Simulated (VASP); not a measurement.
# ReB2 (P6_3/mmc) in VASP: relaxation of shape and atoms at fixed volume with r2SCAN

Aim: the relaxation of shape and atoms at fixed volume of ReB2 with r2SCAN.

Program: VASP 6.6.1. These are calculated values, not measurements. Logs are shortened: lines on timing, memory, paths and dates and some standing lists are left out, and cuts for length are marked.

## 1. The cell of the first run

Symmetry: P6_3/mmc, No. 194, hexagonal system. The conventional cell has a = 2.804 Å, b = 2.804 Å, c = 7.276 Å, α = 90.00°, β = 90.00°, γ = 120.00°. Within 2.9 Å of Re (site symmetry -6m2) lie 8 B at 2.17 to 2.19 Å and 6 Re at 2.80 Å. Within 2.3 Å of B (site symmetry 3m) lie 3 B at 1.76 Å and 4 Re at 2.17 to 2.19 Å.

## 2. Relaxation of shape and atoms at fixed volume, r2SCAN (8.26 Å³/atom)

The input, POSCAR:

```
ReB2
1.0
    2.8037656798      0.0000000000      0.0000000000
   -1.4018828399      2.4281323049      0.0000000000
    0.0000000000      0.0000000000      7.2762659966
Re B
2 4
Direct
    0.3333333333      0.6666666667      0.2500000000
    0.6666666667      0.3333333333      0.7500000000
    0.3333333333      0.6666666667      0.5476656087
    0.6666666667      0.3333333333      0.0476656087
    0.3333333333      0.6666666667      0.9523343913
    0.6666666667      0.3333333333      0.4523343913
```

The input, INCAR.step1:

```
PREC = Accurate
ENCUT = 660
ISMEAR = 0
SIGMA = 0.1
LREAL = F
LASPH = T
NELM = 120
GGA = PE
ALGO = Normal
EDIFF = 1E-5
LWAVE = T
LCHARG = F
GGA_COMPAT = F
IBRION = 2
ISIF = 3
EDIFFG = -0.005
NELMIN = 4
NSW = 100
```

The input, INCAR.step2:

```
PREC = Accurate
ENCUT = 660
EDIFF = 1E-7
ISMEAR = 0
SIGMA = 0.1
LREAL = F
LASPH = T
NELM = 120
ALGO = Normal
ISIF = 4
LWAVE = F
LCHARG = F
METAGGA = R2SCAN
LMIXTAU = T
IBRION = 2
NSW = 50
EDIFFG = -0.01
ISTART = 1
GGA_COMPAT = F
NELMIN = 4
```

The input, KPOINTS:

```
regular mesh
0
Gamma
  15 15 6
```

Potentials or basis: VASP PAW PBE potentials, release 64 (Re, B).

Run with:

```bash
$ cat potpaw_PBE.64/Re/POTCAR potpaw_PBE.64/B/POTCAR > POTCAR
$ cp INCAR.step1 INCAR
$ mpirun -np 1 vasp_std > vasp.out
$ cp INCAR.step2 INCAR
$ mpirun -np 1 vasp_std > vasp.out
```

OUTCAR:

```text
PREC = Accurate
   ENCUT = 660
   EDIFF = 1E-7
   ISMEAR = 0
   LREAL = F
   LASPH = T
   NELM = 120
   ISIF = 4
   METAGGA = R2SCAN
   IBRION = 2
   NSW = 50
   EDIFFG = -0.01
   ISTART = 1
   NELMIN = 4

 ion  position               nearest neighbor table
   1  0.333  0.667  0.250-   3 2.17   5 2.17   4 2.19   6 2.19   4 2.19   6 2.19   4 2.19   6 2.19

   2  0.667  0.333  0.750-   4 2.17   6 2.17   3 2.19   5 2.19   3 2.19   5 2.19   5 2.19   3 2.19

   3  0.333  0.667  0.548-   6 1.76   6 1.76   6 1.76   1 2.17   2 2.19   2 2.19   2 2.19
   4  0.667  0.333  0.048-   5 1.76   5 1.76   5 1.76   2 2.17   1 2.19   1 2.19   1 2.19
   5  0.333  0.667  0.952-   4 1.76   4 1.76   4 1.76   1 2.17   2 2.19   2 2.19   2 2.19
   6  0.667  0.333  0.452-   3 1.76   3 1.76   3 1.76   2 2.17   1 2.19   1 2.19   1 2.19

  LATTYP: Found a hexagonal cell.
 ALAT       =     2.8037656798
 C/A-ratio  =     2.5951762121

  Lattice vectors:

 A1 = (   2.8037656798,   0.0000000000,   0.0000000000)
 A2 = (  -1.4018828399,   2.4281323049,   0.0000000000)
 A3 = (   0.0000000000,   0.0000000000,   7.2762659966)

Analysis of symmetry for initial positions (statically):
=====================================================================
 Subroutine PRICEL returns:
 Original cell was already a primitive cell.

 Routine SETGRP: Setting up the symmetry group for a
 hexagonal supercell.

 Subroutine GETGRP returns: Found 24 space group operations
 (whereof 12 operations were pure point group operations)
 out of a pool of 24 trial point group operations.

The static configuration has the point symmetry D_3d.
 The point group associated with its full space group is D_6h.

Analysis of symmetry for dynamics (positions and initial velocities):
=====================================================================
 Subroutine PRICEL returns:
 Original cell was already a primitive cell.

 Routine SETGRP: Setting up the symmetry group for a
 hexagonal supercell.

 Subroutine GETGRP returns: Found 24 space group operations
 (whereof 12 operations were pure point group operations)
 out of a pool of 24 trial point group operations.

The dynamic configuration has the point symmetry D_3d.
 The point group associated with its full space group is D_6h.

 Subroutine INISYM returns: Found 24 space group operations
 (whereof 12 operations are pure point group operations),
 and found     1 'primitive' translations

----------------------------------------------------------------------------------------

                                     Primitive cell

  volume of cell :      49.5362

  direct lattice vectors                    reciprocal lattice vectors
     2.803765680  0.000000000  0.000000000     0.356663186  0.205919586  0.000000000
    -1.401882840  2.428132305  0.000000000     0.000000000  0.411839173  0.000000000
     0.000000000  0.000000000  7.276265997     0.000000000  0.000000000  0.137433129

  length of vectors
     2.803765680  2.803765680  7.276265997     0.411839173  0.411839173  0.137433129

  position of ions in fractional coordinates (direct lattice)
     0.333333333  0.666666667  0.250000000
     0.666666667  0.333333333  0.750000000
     0.333333333  0.666666667  0.547665609
     0.666666667  0.333333333  0.047665609
     0.333333333  0.666666667  0.952334391
     0.666666667  0.333333333  0.452334391

  ion indices of the primitive-cell ions
   primitive index   ion index
                 1           1
                 2           2
                 3           3
                 4           4
                 5           5
                 6           6

----------------------------------------------------------------------------------------

 KPOINTS: regular mesh

Automatic generation of k-mesh.
 Grid dimensions read from file:
 generate k-points for:   15   15    6

 Generating k-lattice:

  Cartesian coordinates                     Fractional coordinates (reciprocal lattice)
     0.023777546  0.013727972  0.000000000     0.066666667  0.000000000  0.000000000
     0.000000000  0.027455945  0.000000000     0.000000000  0.066666667  0.000000000
     0.000000000  0.000000000  0.022905521     0.000000000  0.000000000  0.166666667

  Length of vectors
     0.027455945  0.027455945  0.022905521

  Shift w.r.t. Gamma in fractional coordinates (k-lattice)
     0.000000000  0.000000000  0.000000000

 Subroutine IBZKPT returns following result:
 ===========================================

 Found    108 irreducible k-points:

 Following reciprocal coordinates:
            Coordinates               Weight
  0.000000  0.000000  0.000000      1.000000
  0.066667  0.000000  0.000000      6.000000
  0.133333 -0.000000  0.000000      6.000000
  0.200000  0.000000  0.000000      6.000000
  0.266667 -0.000000  0.000000      6.000000
  0.333333 -0.000000  0.000000      6.000000
[... 16 lines left out ...]
  0.333333  0.200000  0.000000     12.000000
  0.400000  0.200000  0.000000      6.000000
 [... further k-points ...]
   k-points           NKPTS =    108   k-points in BZ     NKDIM =    108   number of bands    NBANDS=     17
   number of dos      NEDOS =    301   number of ions     NIONS =      6
   total plane-waves  NPLWV =  36864
   dimension x,y,z NGX =    24 NGY =   24 NGZ =   64
   dimension x,y,z NGXF=    48 NGYF=   48 NGZF=  128
   ions per type =               2   4
   NGX,Y,Z   is equivalent  to a cutoff of  14.23, 14.23, 14.62 a.u.
   NGXF,Y,Z  is equivalent  to a cutoff of  28.46, 28.46, 29.25 a.u.
 SYSTEM =  unknown system
   PREC   = accura    normal or accurate (medium, high low for compatibility)
   ISTART =      1    job   : 0-new  1-cont  2-samecut
   ICHARG =      0    charge: 1-file 2-atom 10-const
   ISPIN  =      1    spin polarized calculation?
   LNONCOLLINEAR =      F non collinear calculations
   LSORBIT =      F    spin-orbit coupling
   LASPH  =      T    aspherical Exc in radial PAW
   ENCUT  =  660.0 eV  48.51 Ry    6.96 a.u.   5.87  5.87 15.24*2*pi/ulx,y,z
   NELM   =    120;   NELMIN=  4; NELMDL=  0     # of ELM steps
   EDIFF  = 0.1E-06   stopping-criterion for ELM
   LREAL  =      F    real-space projection
   EDIFFG = -.1E-01   stopping-criterion for IOM
   NSW    =     50    number of steps for IOM
   IBRION =      2    ionic relax: 0-MD 1-quasi-New 2-CG
   NFREE  =      1    steps in history (QN), initial steepest desc. (CG)
   ISIF   =      4    stress and relaxation
   ISYM   =      2    0-nonsym 1-usesym 2-fastsym
   POTIM  = 0.5000    time-step for ionic-motion
   TEBEG  =    0.0;   TEEND  =   0.0 temperature during run
   PSTRESS=    0.0 pullay stress
   NELECT =      26.0000    total number of electrons
   NUPDOWN=      -1.0000    fix difference up-down
   EMIN   =  10.00;   EMAX   =-10.00  energy-range for DOS
   EFERMI =   0.00;   METHOD = LEGACY
   ISMEAR =     0;   SIGMA  =   0.10  broadening in eV -4-tet -1-fermi 0-gaus
   EFERMI_NEDOS =   21; number of points for ismear=-14 and -15
   IALGO  =     38    algorithm
   IMIX   =      4    mixing-type and parameters
     AMIX     =   0.40;   BMIX     =  1.00
     AMIX_MAG =   1.60;   BMIX_MAG =  1.00
  volume/ion in A,a.u.               =       8.26        55.71
  Fermi-wavevector in a.u.,A,eV,Ry     =   1.320561  2.495498 23.726939  1.743881
  Thomas-Fermi vector in A             =   2.450378
   LORBIT       =      0    0 simple, 1 ext, 2 COOP (PROOUT), +10 PAW based schemes
   METAGGA = R2SCAN    functional components
   LHFCALC =     F    Hartree Fock is set to
   AEXX    =    0.0000 exact exchange contribution
   IVDW    =     0    specifies the selected vdW correction
   LEPSILON=     F    determine dielectric tensor
   LRPA    =     F    only Hartree local field effects (RPA)
 conjugate gradient relaxation of ions
 non-spin polarized calculation
 Gauss-broadening in eV      SIGMA  =   0.10
  energy-cutoff  :      660.00
  volume of cell :       49.54
 maximum number of plane-waves:      1926
 NGX is ok and might be reduce to    24
   NGX = 11   NGY = 11   NGZ = 31

--------------------------------------- Ionic step        1  -------------------------------------------

 number of electron      26.0000000 magnetization

 Free energy of the ion-electron system (eV)
  ---------------------------------------------------
  ext. energy  EPLUGINS =         0.00000000
  ---------------------------------------------------
  free energy    TOTEN  =      -136.30677241 eV

  energy without entropy =     -136.30228265  energy(sigma->0) =     -136.30452753

------------------------ aborting loop because EDIFF is reached ----------------------------------------

  FORCE on cell =-STRESS in cart. coord.  units (eV):
  Direction    XX          YY          ZZ          XY          YZ          ZX
  --------------------------------------------------------------------------------------
  -------------------------------------------------------------------------------------
  Total       12.6344850     12.6344850     14.5860352      0.0000000      0.0000000     -0.0000000
  in kB      408.6443489    408.6443488    471.7644491      0.0000000      0.0000000     -0.0000000
  external PRESSURE =     429.6843823 kB  Pullay stress =       0.0000000 kB
[... 145 lines left out ...]
  energy  without entropy=     -136.3066360702  energy(sigma->0) =     -136.30884291

--------------------------------------- Ionic step        5  -------------------------------------------

 number of electron      26.0000000 magnetization

 Free energy of the ion-electron system (eV)
  ---------------------------------------------------
  ext. energy  EPLUGINS =         0.00000000
  ---------------------------------------------------
  free energy    TOTEN  =      -136.31108502 eV

  energy without entropy =     -136.30667319  energy(sigma->0) =     -136.30887911

 E-fermi :   9.0799     XC(G=0): -14.7177

 val. band max:        9.0632206729   @ k =   0.2000   0.2000   0.3333
 cond. band min:       9.1305250301   @ k =   0.0000   0.0000   0.1667
 fundamental gap:      0.0673043572
 Fermi energy:         9.0799120432

 k-point     1 :       0.0000    0.0000    0.0000
  band No.  band energies     occupation
      1      -6.8295      2.00000
      2      -4.3290      2.00000
      3      -2.0941      2.00000
      4       1.0921      2.00000
      5       4.7956      2.00000
      6       5.1145      2.00000
[... 9 lines left out ...]
     16      11.8101      0.00000
     17      13.3447      0.00000
[... 443 lines left out ...]
      1      -1.6968      2.00000
      2      -0.8583      2.00000
      3      -0.4480      2.00000
      4      -0.3604      2.00000
      5       1.9719      2.00000
      6       1.9822      2.00000
[... 9 lines left out ...]
     16      13.6598      0.00000
     17      13.8623      0.00000

 [... further k-points ...]

------------------------ aborting loop because EDIFF is reached ----------------------------------------

  FORCE on cell =-STRESS in cart. coord.  units (eV):
  Direction    XX          YY          ZZ          XY          YZ          ZX
  --------------------------------------------------------------------------------------
  -------------------------------------------------------------------------------------
  Total       13.0892972     13.0892972     13.0893832      0.0000000      0.0000000     -0.0000000
  in kB      423.3545981    423.3545981    423.3573805      0.0000000      0.0000000     -0.0000000
  external PRESSURE =     423.3555256 kB  Pullay stress =       0.0000000 kB
[... 21 lines left out ...]
  FREE ENERGIE OF THE ION-ELECTRON SYSTEM (eV)
  ---------------------------------------------------
  free  energy   TOTEN  =      -136.3110850237 eV

  energy  without entropy=     -136.3066731916  energy(sigma->0) =     -136.30887911

 reached required accuracy - stopping structural energy minimisation
```

Run time: 15 min. Hardware: 1 thread of Intel Xeon 6975P-C (Granite Rapids), shared host; peak memory 0.29 GiB.

What came out:

- Free energy: -136.3111 eV
- Energy gained by relaxing: 0.7 meV/atom
- Ionic steps: 5
- Pressure after relaxing: 42.3 GPa
- Band gap on the k mesh: zero (bands 13 and 14 overlap by 3.40 eV)

The path:
```tsv
step	energy change (eV)	largest force (eV/Å)	pressure (GPa)	volume (Å³)
1	0.0000	0.0475	42.97	49.54
2	0.0053	0.0652	41.49	49.54
3	-0.0041	0.0567	42.35	49.54
4	-0.0043	0.0237	42.32	49.54
5	-0.0043	0.0002	42.34	49.54
```

Final structure:
```yaml
crystal:
  lattice:
    - [2.79791, 0.00000, 0.00000]
    - [-1.39895, 2.42306, 0.00000]
    - [0.00000, 0.00000, 7.30676]
  atoms:
    - { symbol: Re, position: [0.33333, 0.66667, 0.25000] }
    - { symbol: Re, position: [0.66667, 0.33333, 0.75000] }
    - { symbol: B, position: [0.33333, 0.66667, 0.54730] }
    - { symbol: B, position: [0.66667, 0.33333, 0.04730] }
    - { symbol: B, position: [0.33333, 0.66667, 0.95270] }
    - { symbol: B, position: [0.66667, 0.33333, 0.45270] }
```

Levels at points of the mesh, in eV from the Fermi level:
```
           k point  band 11  band 12  band 13  band 14  band 15  band 16
(0.00, 0.00, 0.00)    -2.34    -2.34     0.30     0.30     2.73     2.73
(0.00, 0.00, 0.50)    -1.10    -1.10    -1.10    -1.10     4.35     4.35
```

Caveat: the PAW data sets were made with another functional, which shifts forces and pressure a little; spin-orbit coupling is left out, which moves the levels of the heavy elements.

The gap in the log of VASP goes by the Fermi energy; the results here count the filled bands.